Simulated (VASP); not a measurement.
# SrFeO3 (Pm-3m) in VASP: notebook

Runs on SrFeO3. Level: PBEsol. Tasks: single point.

Everything below comes from runs of VASP 6.6.1. Logs are shortened: lines on timing, memory, paths and dates and some standing lists are left out, and cuts for length are marked.

**1. The cell of the first run**

It takes space group Pm-3m (No. 221, cubic). The conventional cell has a = 3.861 Å, b = 3.861 Å, c = 3.861 Å, α = 90.00°, β = 90.00°, γ = 90.00°. Within 3.6 Å of Sr (site symmetry m-3m) lie 12 O at 2.73 Å and 8 Fe at 3.34 Å. Fe (site symmetry m-3m) has 6 O at 1.93 Å within 2.6 Å. O (site symmetry 4/mmm) has 2 Fe at 1.93 Å within 2.6 Å.

**2. Single point, PBEsol, collinear spin, ferromagnetic start (volume scaled by 1.06)**

INCAR

```
SYSTEM = SrFeO3
PREC = Accurate
ENCUT = 520
EDIFF = 1E-6
ISMEAR = 0
SIGMA = 0.1
LREAL = .False.
LASPH = .True.
NELM = 150
ALGO = Normal
ISIF = 2
LWAVE = .False.
LCHARG = .False.
ISPIN = 2
MAGMOM = 0 2.88 0.18 0.18 0.18
LORBIT = 11
LMAXMIX = 4
GGA = PS
NBANDS = 30
```

KPOINTS

```
Automatic mesh
0
Gamma
  10 10 10
  0 0 0
```

POSCAR

```
SrFeO3
1.0
    3.8609601612      0.0000000000      0.0000000000
    0.0000000000      3.8609601612      0.0000000000
    0.0000000000      0.0000000000      3.8609601612
Sr Fe O
1 1 3
Direct
    0.0000000000      0.0000000000      0.0000000000
    0.5000000000      0.5000000000      0.5000000000
    0.0000000000      0.5000000000      0.5000000000
    0.5000000000      0.0000000000      0.5000000000
    0.5000000000      0.5000000000      0.0000000000
```

Potentials or basis: VASP PAW PBE potentials, release 64 (Sr_sv, Fe, O).

Command:

```console
$ cat potpaw_PBE.64/Sr_sv/POTCAR potpaw_PBE.64/Fe/POTCAR potpaw_PBE.64/O/POTCAR > POTCAR
$ mpirun -np 1 vasp_std > vasp.out
```

OUTCAR:

```text
SYSTEM = SrFeO3
   PREC = Accurate
   ENCUT = 520
   EDIFF = 1E-6
   ISMEAR = 0
   LREAL = .False.
   LASPH = .True.
   NELM = 150
   ISIF = 2
   ISPIN = 2
   LORBIT = 11
   GGA = PS

 ion  position               nearest neighbor table
   1  0.000  0.000  0.000-   3 2.73   4 2.73   5 2.73   3 2.73   4 2.73   3 2.73   5 2.73   3 2.73
                             4 2.73   5 2.73   4 2.73   5 2.73   2 3.34   2 3.34   2 3.34   2 3.34
   2  0.500  0.500  0.500-   3 1.93   4 1.93   5 1.93   5 1.93   4 1.93   3 1.93   1 3.34   1 3.34
                             1 3.34   1 3.34   1 3.34   1 3.34   1 3.34   1 3.34
   3  0.000  0.500  0.500-   2 1.93   2 1.93   1 2.73   1 2.73   1 2.73   1 2.73
   4  0.500  0.000  0.500-   2 1.93   2 1.93   1 2.73   1 2.73   1 2.73   1 2.73
   5  0.500  0.500  0.000-   2 1.93   2 1.93   1 2.73   1 2.73   1 2.73   1 2.73

  LATTYP: Found a simple cubic cell.
 ALAT       =     3.8609601612

  Lattice vectors:

 A1 = (   3.8609601612,   0.0000000000,   0.0000000000)
 A2 = (   0.0000000000,   3.8609601612,   0.0000000000)
 A3 = (   0.0000000000,   0.0000000000,   3.8609601612)

Analysis of symmetry for initial positions (statically):
=====================================================================
 Subroutine PRICEL returns:
 Original cell was already a primitive cell.

 Routine SETGRP: Setting up the symmetry group for a
 simple cubic supercell.

 Subroutine GETGRP returns: Found 48 space group operations
 (whereof 48 operations were pure point group operations)
 out of a pool of 48 trial point group operations.

The static configuration has the point symmetry O_h .

Analysis of symmetry for dynamics (positions and initial velocities):
=====================================================================
 Subroutine PRICEL returns:
 Original cell was already a primitive cell.

 Routine SETGRP: Setting up the symmetry group for a
 simple cubic supercell.

 Subroutine GETGRP returns: Found 48 space group operations
 (whereof 48 operations were pure point group operations)
 out of a pool of 48 trial point group operations.

The dynamic configuration has the point symmetry O_h .

Analysis of structural, dynamic, and magnetic symmetry:
=====================================================================
 Subroutine PRICEL returns:
 Original cell was already a primitive cell.

 Routine SETGRP: Setting up the symmetry group for a
 simple cubic supercell.

 Subroutine GETGRP returns: Found 48 space group operations
 (whereof 48 operations were pure point group operations)
 out of a pool of 48 trial point group operations.

The overall configuration has the point symmetry O_h .

 Subroutine INISYM returns: Found 48 space group operations
 (whereof 48 operations are pure point group operations),
 and found     1 'primitive' translations

----------------------------------------------------------------------------------------

                                     Primitive cell

  volume of cell :      57.5554

  direct lattice vectors                    reciprocal lattice vectors
     3.860960161  0.000000000  0.000000000     0.259002931  0.000000000  0.000000000
     0.000000000  3.860960161  0.000000000     0.000000000  0.259002931  0.000000000
     0.000000000  0.000000000  3.860960161     0.000000000  0.000000000  0.259002931

  length of vectors
     3.860960161  3.860960161  3.860960161     0.259002931  0.259002931  0.259002931

  position of ions in fractional coordinates (direct lattice)
     0.000000000  0.000000000  0.000000000
     0.500000000  0.500000000  0.500000000
     0.000000000  0.500000000  0.500000000
     0.500000000  0.000000000  0.500000000
     0.500000000  0.500000000  0.000000000

  ion indices of the primitive-cell ions
   primitive index   ion index
                 1           1
                 2           2
                 3           3
                 4           4
                 5           5

----------------------------------------------------------------------------------------

 KPOINTS: Automatic mesh

[... 26 lines left out ...]
  0.200000  0.000000  0.000000      6.000000
  0.300000  0.000000  0.000000      6.000000
  0.400000  0.000000  0.000000      6.000000
  0.500000  0.000000  0.000000      3.000000
[... 16 lines left out ...]
  0.200000  0.100000  0.100000     24.000000
  0.300000  0.100000  0.100000     24.000000
 [... further k-points ...]
   k-points           NKPTS =     56   k-points in BZ     NKDIM =     56   number of bands    NBANDS=     30
   number of dos      NEDOS =    301   number of ions     NIONS =      5
   total plane-waves  NPLWV =  27000
   dimension x,y,z NGX =    30 NGY =   30 NGZ =   30
   dimension x,y,z NGXF=    60 NGYF=   60 NGZF=   60
   ions per type =               1   1   3
   NGX,Y,Z   is equivalent  to a cutoff of  12.92, 12.92, 12.92 a.u.
   NGXF,Y,Z  is equivalent  to a cutoff of  25.83, 25.83, 25.83 a.u.
 SYSTEM =  SrFeO3
   PREC   = accura    normal or accurate (medium, high low for compatibility)
   ISTART =      0    job   : 0-new  1-cont  2-samecut
   ICHARG =      2    charge: 1-file 2-atom 10-const
   ISPIN  =      2    spin polarized calculation?
   LNONCOLLINEAR =      F non collinear calculations
   LSORBIT =      F    spin-orbit coupling
   LASPH  =      T    aspherical Exc in radial PAW
   ENCUT  =  520.0 eV  38.22 Ry    6.18 a.u.   7.18  7.18  7.18*2*pi/ulx,y,z
   NELM   =    150;   NELMIN=  2; NELMDL= -5     # of ELM steps
   EDIFF  = 0.1E-05   stopping-criterion for ELM
   LREAL  =      F    real-space projection
   EDIFFG = 0.1E-04   stopping-criterion for IOM
   NSW    =      0    number of steps for IOM
   IBRION =     -1    ionic relax: 0-MD 1-quasi-New 2-CG
   NFREE  =      0    steps in history (QN), initial steepest desc. (CG)
   ISIF   =      2    stress and relaxation
   ISYM   =      2    0-nonsym 1-usesym 2-fastsym
   POTIM  = 0.5000    time-step for ionic-motion
   TEBEG  =    0.0;   TEEND  =   0.0 temperature during run
   PSTRESS=    0.0 pullay stress
   NELECT =      36.0000    total number of electrons
   NUPDOWN=      -1.0000    fix difference up-down
   EMIN   =  10.00;   EMAX   =-10.00  energy-range for DOS
   EFERMI =   0.00;   METHOD = LEGACY
   ISMEAR =     0;   SIGMA  =   0.10  broadening in eV -4-tet -1-fermi 0-gaus
   EFERMI_NEDOS =   21; number of points for ismear=-14 and -15
   IALGO  =     38    algorithm
   IMIX   =      4    mixing-type and parameters
     AMIX     =   0.40;   BMIX     =  1.00
     AMIX_MAG =   1.60;   BMIX_MAG =  1.00
  volume/ion in A,a.u.               =      11.51        77.68
  Fermi-wavevector in a.u.,A,eV,Ry     =   1.400061  2.645732 26.669749  1.960171
  Thomas-Fermi vector in A             =   2.523059
   LORBIT       =     11    0 simple, 1 ext, 2 COOP (PROOUT), +10 PAW based schemes
   GGA     = PS    functional components
   LHFCALC =     F    Hartree Fock is set to
   AEXX    =    0.0000 exact exchange contribution
   IVDW    =     0    specifies the selected vdW correction
   LEPSILON=     F    determine dielectric tensor
   LRPA    =     F    only Hartree local field effects (RPA)
 spin polarized calculation
 Gauss-broadening in eV      SIGMA  =   0.10
  energy-cutoff  :      520.00
  volume of cell :       57.56
 maximum number of plane-waves:      1596
 NGX is ok and might be reduce to    30
   NGX = 15   NGY = 15   NGZ = 15

 number of electron      36.0000018 magnetization       3.4744224

 Free energy of the ion-electron system (eV)
  ---------------------------------------------------
  ext. energy  EPLUGINS =         0.00000000
  ---------------------------------------------------
  free energy    TOTEN  =       -36.66655483 eV

  energy without entropy =      -36.66492832  energy(sigma->0) =      -36.66574158

 E-fermi :   3.3752     XC(G=0): -11.6045

 val. band max:        3.2933326091   @ k =   0.2000   0.1000   0.1000
 cond. band min:       3.3977830066   @ k =   0.3000   0.0000   0.0000
 fundamental gap:      0.1044503975
 Fermi energy:         3.3751755247

 spin component 1

 k-point     1 :       0.0000    0.0000    0.0000
  band No.  band energies     occupation
      1     -29.4781      1.00000
      2     -15.1767      1.00000
      3     -13.7013      1.00000
      4     -13.7013      1.00000
      5     -11.5107      1.00000
      6     -11.5107      1.00000
[... 781 lines left out ...]
     29      17.8858      0.00000
     30      19.1556      0.00000

 [... further k-points ...]

 spin component 2

 k-point     1 :       0.0000    0.0000    0.0000
  band No.  band energies     occupation
      1     -29.4687      1.00000
      2     -14.8906      1.00000
      3     -13.3672      1.00000
      4     -13.3672      1.00000
      5     -11.4969      1.00000
      6     -11.4969      1.00000
[... 781 lines left out ...]
     29      18.1394      0.00000
     30      19.4250      0.00000

 [... further k-points ...]

------------------------ aborting loop because EDIFF is reached ----------------------------------------

  FORCE on cell =-STRESS in cart. coord.  units (eV):
  Direction    XX          YY          ZZ          XY          YZ          ZX
  --------------------------------------------------------------------------------------
  -------------------------------------------------------------------------------------
  Total       -2.9666231     -2.9666231     -2.9666231     -0.0000000     -0.0000000      0.0000000
  in kB      -82.5823036    -82.5823036    -82.5823036     -0.0000000     -0.0000000      0.0000000
  external PRESSURE =     -82.5823036 kB  Pullay stress =       0.0000000 kB

 VOLUME and BASIS-vectors are now :
 -----------------------------------------------------------------------------
  energy-cutoff  :      520.00
  volume of cell :       57.56
      direct lattice vectors                 reciprocal lattice vectors
     3.860960161  0.000000000  0.000000000     0.259002931  0.000000000  0.000000000
     0.000000000  3.860960161  0.000000000     0.000000000  0.259002931  0.000000000
     0.000000000  0.000000000  3.860960161     0.000000000  0.000000000  0.259002931

 POSITION                                       TOTAL-FORCE (eV/Angst)
 -----------------------------------------------------------------------------------
      0.00000      0.00000      0.00000         0.000000      0.000000      0.000000
      1.93048      1.93048      1.93048         0.000000      0.000000      0.000000
      0.00000      1.93048      1.93048         0.000000      0.000000      0.000000
      1.93048      0.00000      1.93048         0.000000      0.000000      0.000000
      1.93048      1.93048      0.00000         0.000000      0.000000      0.000000
 -----------------------------------------------------------------------------------
    total drift:                                0.000000      0.000000     -0.000000

  FREE ENERGIE OF THE ION-ELECTRON SYSTEM (eV)
  ---------------------------------------------------
  free  energy   TOTEN  =       -36.6665548346 eV

  energy  without entropy=      -36.6649283192  energy(sigma->0) =      -36.66574158

 total charge

# of ion       s       p       d       tot
------------------------------------------
    1        1.998   5.762   0.209   7.968
    2        0.420   0.669   6.018   7.108
    3        1.562   3.395   0.000   4.958
    4        1.562   3.395   0.000   4.958
    5        1.562   3.395   0.000   4.958
--------------------------------------------------
tot          7.105  16.616   6.227  29.948

 magnetization (x)

# of ion       s       p       d       tot
------------------------------------------
    1        0.001   0.004   0.005   0.011
    2        0.016   0.012   2.802   2.830
    3        0.010   0.140   0.000   0.151
    4        0.010   0.140   0.000   0.151
    5        0.010   0.140   0.000   0.151
--------------------------------------------------
tot          0.048   0.437   2.807   3.292
```

Run time: 2 min. Hardware: 1 thread of Intel Xeon Platinum 8559C (Emerald Rapids), shared host; peak memory 0.3 GiB.

Results:

* Free energy: -36.6666 eV
* Pressure: -8.3 GPa
* Net moment: 3.47 μB per cell
* Site moments: Sr +0.01; Fe +2.83; O +0.15 μB
* Valence electrons inside the program's atomic spheres: Sr 7.97; Fe 7.11; O 4.96

Levels at points of the mesh, in eV from the Fermi level:
Spin up:
```
           k point  band 16  band 17  band 18  band 19  band 20  band 21  band 22  band 23  band 24  band 25
(0.00, 0.00, 0.00)    -1.87    -1.87    -1.87    -1.15    -1.15    -1.15     5.02     5.02     5.82     7.71
(0.50, 0.00, 0.00)    -2.20    -1.65    -1.65    -0.87    -0.87     0.45     6.93     7.14     7.89     9.27
(0.50, 0.50, 0.00)    -1.50    -1.15    -1.15    -1.03    -0.81     2.62     7.69     7.91     9.28     9.28
(0.50, 0.50, 0.50)    -1.06    -0.72    -0.72    -0.72     2.63     2.63     6.61     6.61     6.61     9.60
```
Spin down:
```csv
k point,band 12,band 13,band 14,band 15,band 16,band 17,band 18,band 19,band 20,band 21
"(0.00, 0.00, 0.00)",-1.49,-1.49,-0.87,-0.87,-0.87,-0.61,-0.61,-0.61,0.48,0.48
"(0.50, 0.00, 0.00)",-2.95,-2.91,-2.36,-1.37,-1.37,-0.55,0.49,1.09,1.09,2.44
"(0.50, 0.50, 0.00)",-3.43,-3.40,-1.92,-1.92,-0.40,1.00,1.00,1.11,1.30,4.30
"(0.50, 0.50, 0.50)",-4.20,-4.20,-0.30,-0.30,-0.30,1.34,1.34,1.34,4.31,4.31
```

Caveat: the PAW data sets were made with another functional, which shifts forces and pressure a little; a cell with one magnetic atom can't hold antiferromagnetic order, which such compounds often take; semilocal functionals often make such compounds metallic where correlation or magnetic order opens a gap, which also shifts bond lengths.

**3. Single point, PBEsol, collinear spin, ferromagnetic start (volume scaled by 1.10)**

INCAR

```
SYSTEM = SrFeO3
  ALGO = Normal
  EDIFF = 1E-7
  ENCUT = 520
  GGA = PS
  ISIF = 2
  ISMEAR = 0
  ISPIN = 2
  LASPH = .TRUE.
  LCHARG = .TRUE.
  LELF = .TRUE.
  LMAXMIX = 4
  LORBIT = 11
  LREAL = .FALSE.
  LVHAR = .TRUE.
  LWAVE = .FALSE.
  MAGMOM = 0 2.88 0.18 0.18 0.18
  NBANDS = 30
  NELM = 150
  PREC = Accurate
  SIGMA = 0.1
```

KPOINTS

```
k-points
0
G
  10 10 10
  0 0 0
```

POSCAR: that of step 2 with these lines changed.

```diff
@@ -2,5 +2,5 @@
 1.0
-    3.8609601612      0.0000000000      0.0000000000
-    0.0000000000      3.8609601612      0.0000000000
-    0.0000000000      0.0000000000      3.8609601612
+    3.9089273040      0.0000000000      0.0000000000
+    0.0000000000      3.9089273040      0.0000000000
+    0.0000000000      0.0000000000      3.9089273040
 Sr Fe O
```

Potentials or basis: VASP PAW PBE potentials, release 64 (Sr_sv, Fe, O).

Command:

```console
$ cat potpaw_PBE.64/Sr_sv/POTCAR potpaw_PBE.64/Fe/POTCAR potpaw_PBE.64/O/POTCAR > POTCAR
$ mpirun -np 1 vasp_std > vasp.out
```

It took 2 min on 1 thread of Intel Xeon Platinum 8559C (Emerald Rapids), shared host; peak memory 0.3 GiB.

It converged, with:

| Property | Result |
| --- | --- |
| Free energy | -36.5245 eV |
| Pressure | -13.0 GPa |
| Net moment | 3.49 μB per cell |
| Site moments | Sr +0.01; Fe +2.87; O +0.14 μB |
| Valence electrons inside the program's atomic spheres | Sr 7.94; Fe 7.01; O 4.94 |

Levels at points of the mesh, in eV from the Fermi level:
Spin up:
```tsv
k point	band 16	band 17	band 18	band 19	band 20	band 21	band 22	band 23	band 24	band 25
(0.00, 0.00, 0.00)	-1.76	-1.76	-1.76	-1.10	-1.10	-1.10	5.03	5.03	5.50	7.63
(0.50, 0.00, 0.00)	-2.28	-1.56	-1.56	-0.88	-0.88	0.28	6.85	6.99	7.81	9.08
(0.50, 0.50, 0.00)	-1.53	-1.16	-1.16	-1.16	-0.76	2.42	7.54	7.79	9.10	9.10
(0.50, 0.50, 0.50)	-1.11	-0.67	-0.67	-0.67	2.43	2.43	6.50	6.50	6.50	9.43
```
Spin down:
| k point | band 14 | band 15 | band 16 | band 17 | band 18 | band 19 |
| --- | --- | --- | --- | --- | --- | --- |
| (0.00, 0.00, 0.00) | -0.83 | -0.83 | -0.83 | -0.54 | -0.54 | -0.54 |
| (0.50, 0.00, 0.00) | -2.20 | -1.30 | -1.30 | -0.49 | 0.45 | 1.05 |
| (0.50, 0.50, 0.00) | -1.84 | -1.84 | -0.35 | 0.97 | 0.97 | 1.08 |
| (0.50, 0.50, 0.50) | -0.26 | -0.26 | -0.26 | 1.29 | 1.29 | 1.29 |

Caveat: the PAW data sets were made with another functional, which shifts forces and pressure a little; a cell with one magnetic atom can't hold antiferromagnetic order, which such compounds often take; semilocal functionals often make such compounds metallic where correlation or magnetic order opens a gap, which also shifts bond lengths.
